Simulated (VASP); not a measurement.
# Settings for Nb: energy along a vibration (SMASS = -2)

Nb, Im-3m (no. 229), atoms displaced along the mode, 2 atoms in the cell. LDA, energy along a line of displacements; PAW potentials Nb_pv (LDA set). VASP 6.6.1.

Wanted: harmonic frequency within 1 %.

Space group without the displacement: Im-3m (no. 229); Mode: mode at H.

POSCAR:
```
Nb
1.0
    3.3279000000      0.0000000000      0.0000000000
    0.0000000000      3.3279000000      0.0000000000
    0.0000000000      0.0000000000      3.3279000000
Nb
2
Direct
   -0.0120195919      0.0000000000      0.0000000000
    0.5120195919      0.5000000000      0.5000000000

    0.0100000000   0.0000000000   0.0000000000
   -0.0100000000   0.0000000000   0.0000000000
```

The series start from k mesh: 6 × 6 × 6; Cutoff (eV): 280; Step along the mode (Å): 0.02; Electronic threshold (eV): 1e-7. Each series keeps the choices made before it, and each single choice may use up half of a tolerance.

## k mesh

| k mesh | Harmonic frequency (THz) | Time (s) |
|---|---|---|
| 3 × 3 × 3 | 7.628 | 10 |
| 4 × 4 × 4 | 6.102 | 18 |
| 5 × 5 × 5 | 5.769 | 27 |
| 6 × 6 × 6 | 6.473 | 46 |
| 7 × 7 × 7 | 5.567 | 62 |
| 9 × 9 × 9 | 6.563 | 135 |
| 12 × 12 × 12 (reference) | 6.064 | 302 |

Chosen: 12 × 12 × 12; the next looser run is off by more than half of the tolerance, so convergence isn't shown beyond this value.

## Cutoff (eV)

| Cutoff (eV) | Harmonic frequency (THz) | Time (s) |
|---|---|---|
| 150 | 5.252 | 107 |
| 180 | 6.035 | 114 |
| 210 | 6.07 | 119 |
| 250 | 6.051 | 279 |
| 280 | 6.064 | 302 |
| 320 (reference) | 6.099 | 369 |

Chosen: 320; the next looser run is off by more than half of the tolerance, so convergence isn't shown beyond this value.

## Electronic threshold (eV)

| Electronic threshold (eV) | Harmonic frequency (THz) |
|---|---|
| 0.001 | 6.099 |
| 0.0001 | 6.099 |
| 1e-5 | 6.099 |
| 1e-6 | 6.099 |
| 1e-7 | 6.099 |
| 1e-8 (reference) | 6.099 |

Chosen: 0.001, the loosest value from which every tighter one stays within half of the tolerance.

## All choices together

| Input | Harmonic frequency (THz) |
|---|---|
| defaults on a coarse mesh (naive) | 7.631 |
| chosen settings | 6.099 |
| reference settings throughout | 6.082 |

The chosen settings stay within the tolerance of the reference run, but the reference itself isn't shown to be converged in: k mesh, Cutoff (eV).

## The input

INCAR:
```
SYSTEM = Nb
GGA = CA
PREC = Accurate
ENCUT = 320
EDIFF = 0.001
ALGO = Normal
LREAL = .False.
LASPH = .True.
ISMEAR = 1
SIGMA = 0.15
ISYM = 0
LWAVE = .False.
LCHARG = .False.
IBRION = 0
SMASS = -2
POTIM = 1
NSW = 9
NELMIN = 4
IWAVPR = 11
KPAR = 2
```

KPOINTS:
```
Automatic mesh
0
Gamma
  12 12 12
  0 0 0
```

Commands:
```
cat potpaw_LDA.64/Nb_pv/POTCAR > POTCAR
mpirun -np 2 vasp_std > vasp.out
```

Limits: NELMIN = 4 forces that many electronic steps, so a loose EDIFF looks better here than it is.

The chosen input took VASP 6.6.1 208 s on 2 cores (Intel Xeon Platinum 8259CL @ 2.50GHz (Skylake/Cascade Lake)), a shared host.
